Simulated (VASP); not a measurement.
# TiOs (Pm-3m) in VASP: a series of runs, part 2 of 2

VASP 6.6.1.

## 3. Relaxation of cell and atoms, PBEsol, target pressure 10 GPa, at which the enthalpy is minimised

Contents of INCAR:

```
  PREC = Accurate
  ENCUT = 600
  EDIFF = 1E-6
  ISMEAR = -1
  SIGMA = 0.1
  LREAL = F
  LASPH = T
  NELM = 60
  ALGO = Normal
  ISIF = 3
  LWAVE = F
  LCHARG = F
  GGA = PS
  IBRION = 2
  NSW = 100
  EDIFFG = -0.002
  PSTRESS = 100.0
```

Contents of KPOINTS:

```
Automatic mesh
0
Gamma
  16 16 16
```

Contents of POSCAR:

```
TiOs
1.0
    3.0617337272      0.0000000000      0.0000000000
    0.0000000000      3.0617337272      0.0000000000
    0.0000000000      0.0000000000      3.0617337272
Ti Os
1 1
Direct
    0.5000000000      0.5000000000      0.5000000000
    0.0000000000      0.0000000000      0.0000000000
```

Potentials or basis: VASP PAW PBE potentials, release 64 (Ti_sv, Os).

The run is started by

```bash
cat potpaw_PBE.64/Ti_sv/POTCAR potpaw_PBE.64/Os/POTCAR > POTCAR
mpirun -np 1 vasp_std > vasp.out
```

OUTCAR:

```text
PREC = Accurate
   ENCUT = 600
   EDIFF = 1E-6
   ISMEAR = -1
   LREAL = F
   LASPH = T
   NELM = 60
   ISIF = 3
   GGA = PS
   IBRION = 2
   NSW = 100
   EDIFFG = -0.002
   PSTRESS = 100.0

 ion  position               nearest neighbor table
   1  0.500  0.500  0.500-   2 2.65   2 2.65   2 2.65   2 2.65   2 2.65   2 2.65   2 2.65   2 2.65

   2  0.000  0.000  0.000-   1 2.65   1 2.65   1 2.65   1 2.65   1 2.65   1 2.65   1 2.65   1 2.65

  LATTYP: Found a simple cubic cell.
 ALAT       =     3.0617337272

  Lattice vectors:

 A1 = (   3.0617337272,   0.0000000000,   0.0000000000)
 A2 = (   0.0000000000,   3.0617337272,   0.0000000000)
 A3 = (   0.0000000000,   0.0000000000,   3.0617337272)

Analysis of symmetry for initial positions (statically):
=====================================================================
 Subroutine PRICEL returns:
 Original cell was already a primitive cell.

[... 223 lines left out ...]
      6       4.8223      2.00000
      7       4.8223      2.00000
      8       9.7335      2.00000
      9       9.7335      2.00000
     10       9.7336      2.00000
     11      13.5025      0.00000
     12      13.5025      0.00000
     13      15.8531      0.00000
     14      15.8531      0.00000
[... 580 lines left out ...]
--------------------------------------- Ionic step        7  -------------------------------------------

 number of electron      20.0000002 magnetization

 Free energy of the ion-electron system (eV)
  ---------------------------------------------------
  ext. energy  EPLUGINS =         0.00000000
  ---------------------------------------------------
  free energy    TOTEN  =       -22.00113320 eV

  energy without entropy =      -21.98692185  energy(sigma->0) =      -21.99402752

 E-fermi :   9.9729     XC(G=0): -13.5129

 val. band max:        9.9613996819   @ k =   0.5000   0.1250   0.0625
 cond. band min:      10.0114007047   @ k =   0.5000   0.4375   0.0625
 fundamental gap:      0.0500010228
 Fermi energy:         9.9729305518

 k-point     1 :       0.0000    0.0000    0.0000
  band No.  band energies     occupation
      1     -46.6986      2.00000
      2     -22.9362      2.00000
      3     -22.9362      2.00000
      4     -22.9362      2.00000
      5       1.1413      2.00000
      6       4.2692      2.00000
      7       4.2692      2.00000
      8       8.5398      2.00000
      9       8.5398      2.00000
     10       8.5398      2.00000
     11      11.9137      0.00000
     12      11.9137      0.00000
     13      13.9172      0.00000
     14      13.9172      0.00000
[... 424 lines left out ...]
  energy  without entropy=      -21.9869218484  energy(sigma->0) =      -21.99402752

  enthalpy is  TOTEN    =       -20.2703384547 eV   P V=        1.7307947418

 reached required accuracy - stopping structural energy minimisation
```

CONTCAR:

```text
TiOs
   1.00000000000000
     3.0268115545462146   -0.0000000000000000   -0.0000000000000000
    -0.0000000000000000    3.0268115545462146   -0.0000000000000000
     0.0000000000000000   -0.0000000000000000    3.0268115545462146
  Ti              Os
     1     1
Direct
     0.5000000000000000    0.5000000000000000    0.5000000000000000
     0.0000000000000000    0.0000000000000000    0.0000000000000000

  0.00000000E+00  0.00000000E+00  0.00000000E+00
  0.00000000E+00  0.00000000E+00  0.00000000E+00
```

It took 6.3 min on 1 thread of Intel Xeon 8259CL, shared host; peak memory 0.23 GiB.

Results:

```
Free energy                                                : -22.0011 eV
Relaxed volume                                             : 13.87 Å³/atom
Relaxed cell                                               : a = 3.027 Å, b = 3.027 Å, c = 3.027 Å, α = 90.00°, β = 90.00°, γ = 90.00°
Space group after relaxing (to 0.1 Å)                      : Pm-3m (No. 221)
Energy change on relaxing (the run minimises the enthalpy) : +14.7 meV/atom
Ionic steps                                                : 7
Pressure after relaxing                                    : 10.0 GPa
Band gap on the k mesh                                     : zero (bands 10 and 11 overlap by 1.60 eV)
```

The path:
```
step  energy change (eV)  largest force (eV/Å)  pressure (GPa)  volume (Å³)
   1              0.0000                0.0000            0.05        28.70
   2              0.4655                0.0000           47.22        25.15
   3              0.0270                0.0000            9.54        27.77
   4              0.0292                0.0000            9.97        27.73
   5              0.0304                0.0000           10.18        27.71
   6              0.0272                0.0000            9.62        27.77
   7              0.0294                0.0000            9.99        27.73
```

Final structure:
```cif
data_structure
_symmetry_space_group_name_H-M 'P 1'
_symmetry_Int_Tables_number 1
_cell_length_a 3.0268
_cell_length_b 3.0268
_cell_length_c 3.0268
_cell_angle_alpha 90.000
_cell_angle_beta 90.000
_cell_angle_gamma 90.000
_cell_volume 27.73
loop_
_atom_site_label
_atom_site_type_symbol
_atom_site_fract_x
_atom_site_fract_y
_atom_site_fract_z
_atom_site_occupancy
Ti1 Ti 0.50000 0.50000 0.50000 1
Os1 Os 0.00000 0.00000 0.00000 1
```

Caveat: the cell is relaxed towards a set pressure, so the run minimises the enthalpy, not the energy; the PAW data sets were made with another functional, which shifts forces and pressure a little; spin-orbit coupling is left out, which moves the levels of the heavy elements.

## 4. Relaxation of cell and atoms, PBEsol, target pressure 15 GPa, at which the enthalpy is minimised

Contents of INCAR:

```
SYSTEM = TiOs
PREC = Accurate ; ENCUT = 600
EDIFF = 1E-6 ; ISMEAR = -1
SIGMA = 0.1 ; LREAL = .FALSE.
LASPH = .TRUE. ; NELM = 100
ALGO = Normal ; ISIF = 3
LWAVE = .FALSE. ; LCHARG = .FALSE.
GGA = PS ; IBRION = 2
NSW = 100 ; EDIFFG = -0.002
PSTRESS = 150.0
```

Contents of KPOINTS:

```
regular mesh
0
G
  16 16 16
  0 0 0
```

POSCAR is that of step 3.

The run is started by

```bash
cat potpaw_PBE.64/Ti_sv/POTCAR potpaw_PBE.64/Os/POTCAR > POTCAR
mpirun -np 1 vasp_std > vasp.out
```

Run time: 5.7 min. Hardware: 1 thread of Intel Xeon 8259CL, shared host; peak memory 0.23 GiB.

It converged, with:

- Free energy: -21.9679 eV
- Relaxed volume: 13.65 Å³/atom
- Relaxed cell: a = 3.011 Å, b = 3.011 Å, c = 3.011 Å, α = 90.00°, β = 90.00°, γ = 90.00°
- Space group after relaxing (to 0.1 Å): Pm-3m (No. 221)
- Energy change on relaxing (the run minimises the enthalpy): +31.3 meV/atom
- Ionic steps: 7
- Pressure after relaxing: 15.0 GPa
- Band gap on the k mesh: zero (bands 10 and 11 overlap by 1.66 eV)

Step by step:
```csv
step,energy change (eV),largest force (eV/Å),pressure (GPa),volume (Å³)
1,0.0000,0.0000,0.05,28.70
2,1.1323,0.0000,82.95,23.49
3,0.0548,0.0000,13.93,27.39
4,0.0614,0.0000,14.83,27.32
5,0.0640,0.0000,15.15,27.29
6,0.0599,0.0000,14.67,27.33
7,0.0627,0.0000,14.98,27.30
```

Final structure:
```
Ti Os
1.0
     3.01118    0.00000    0.00000
     0.00000    3.01118    0.00000
     0.00000    0.00000    3.01118
Ti Os
1 1
Direct
  0.50000 0.50000 0.50000
  0.00000 0.00000 0.00000
```

Levels at points of the mesh, in eV from the Fermi level:
```
           k point  band 8  band 9  band 10  band 11  band 12  band 13
(0.00, 0.00, 0.00)   -1.46   -1.46    -1.46     1.97     1.97     4.03
(0.50, 0.00, 0.00)   -1.77   -1.77    -1.09    -0.11     0.66     0.66
(0.50, 0.50, 0.00)   -3.50    1.07     1.07     1.24     1.35     2.32
(0.50, 0.50, 0.50)   -1.70   -1.70    -1.70     1.48     1.48     3.25
```

Caveat: the cell is relaxed towards a set pressure, so the run minimises the enthalpy, not the energy; the PAW data sets were made with another functional, which shifts forces and pressure a little; spin-orbit coupling is left out, which moves the levels of the heavy elements.

## 5. Relaxation of cell and atoms, PBEsol

This run uses another cell than the first one, of 14.61 Å³/atom.

Contents of INCAR:

```
  ALGO = Normal
  EDIFF = 1E-6
  EDIFFG = -0.002
  ENCUT = 600
  GGA = PS
  IBRION = 2
  ISIF = 3
  ISMEAR = -1
  LASPH = True
  LCHARG = False
  LREAL = False
  LWAVE = False
  NELM = 100
  NSW = 100
  PREC = Accurate
  SIGMA = 0.1
```

Contents of KPOINTS:

```
k-points
0
Gamma
  16 16 16
```

Contents of POSCAR:

```
TiOs
1.0
    3.0800000000      0.0000000000      0.0000000000
    0.0000000000      3.0800000000      0.0000000000
    0.0000000000      0.0000000000      3.0800000000
Ti Os
1 1
Direct
    0.5000000000      0.5000000000      0.5000000000
    0.0000000000      0.0000000000      0.0000000000
```

The run is started by

```bash
cat potpaw_PBE.64/Ti_sv/POTCAR potpaw_PBE.64/Os/POTCAR > POTCAR
mpirun -np 1 vasp_std > vasp.out
```

Run time: 9.1 min. Hardware: 1 thread of Intel Xeon 8259CL, shared host; peak memory 0.25 GiB.

It converged, with:

- Free energy: -22.0307 eV
- Relaxed volume: 14.35 Å³/atom
- Relaxed cell: a = 3.062 Å, b = 3.062 Å, c = 3.062 Å, α = 90.00°, β = 90.00°, γ = 90.00°
- Space group after relaxing (to 0.1 Å): Pm-3m (No. 221)
- Energy gained by relaxing: 3.8 meV/atom
- Ionic steps: 8
- Pressure after relaxing: 0.0 GPa
- Band gap on the k mesh: zero (bands 10 and 11 overlap by 1.49 eV)

The path:
```tsv
step	energy change (eV)	largest force (eV/Å)	pressure (GPa)	volume (Å³)
1	0.0000	0.0000	-4.59	29.22
2	0.0393	0.0000	12.79	27.48
3	-0.0076	0.0000	-0.08	28.71
4	-0.0076	0.0000	-0.03	28.70
5	-0.0076	0.0000	0.06	28.69
6	-0.0076	0.0000	-0.03	28.71
7	-0.0076	0.0000	-0.04	28.70
8	-0.0076	0.0000	0.01	28.70
```

Final structure:
```xyz
2
Lattice="3.0617 0.0000 0.0000 0.0000 3.0617 0.0000 0.0000 0.0000 3.0617" Properties=species:S:1:pos:R:3 pbc="T T T"
Ti    1.5308    1.5308    1.5308
Os    0.0000    0.0000    0.0000
```

Levels at points of the mesh, in eV from the Fermi level:
```
           k point  band 8  band 9  band 10  band 11  band 12  band 13
(0.00, 0.00, 0.00)   -1.37   -1.37    -1.37     1.87     1.87     3.77
(0.50, 0.00, 0.00)   -1.68   -1.68    -0.94    -0.11     0.66     0.66
(0.50, 0.50, 0.00)   -3.26    0.94     0.94     1.14     1.24     2.19
(0.50, 0.50, 0.50)   -1.60   -1.60    -1.60     1.35     1.35     3.06
```

Caveat: the PAW data sets were made with another functional, which shifts forces and pressure a little; spin-orbit coupling is left out, which moves the levels of the heavy elements.

## 6. Overview

| cell | gap on the mesh (eV) | pressure (GPa) |
| --- | --- | --- |
| relaxed to 7 GPa from a = 3.062 Å, 2 atoms | none | 7.0 |
| relaxed to 10 GPa from a = 3.062 Å, 2 atoms | none | 10.0 |
| relaxed to 15 GPa from a = 3.062 Å, 2 atoms | none | 15.0 |
| relaxed from a = 3.080 Å, 2 atoms | none | 0.0 |

Alike in all rows: task relaxation of cell and atoms; level PBEsol; potentials or basis VASP PAW PBE potentials, release 64 (Ti_sv, Os); no spin polarisation; k mesh 16 × 16 × 16; cutoff (eV) 600; smearing fermi-dirac 0.1 eV.

Caveats: the PAW data sets were made with another functional, which shifts forces and pressure a little; spin-orbit coupling is left out, which moves the levels of the heavy elements; the cell is relaxed towards a set pressure, so the run minimises the enthalpy, not the energy (at least some runs).

Total energies depend on the potentials used, so only differences within one code and one set of settings carry meaning.
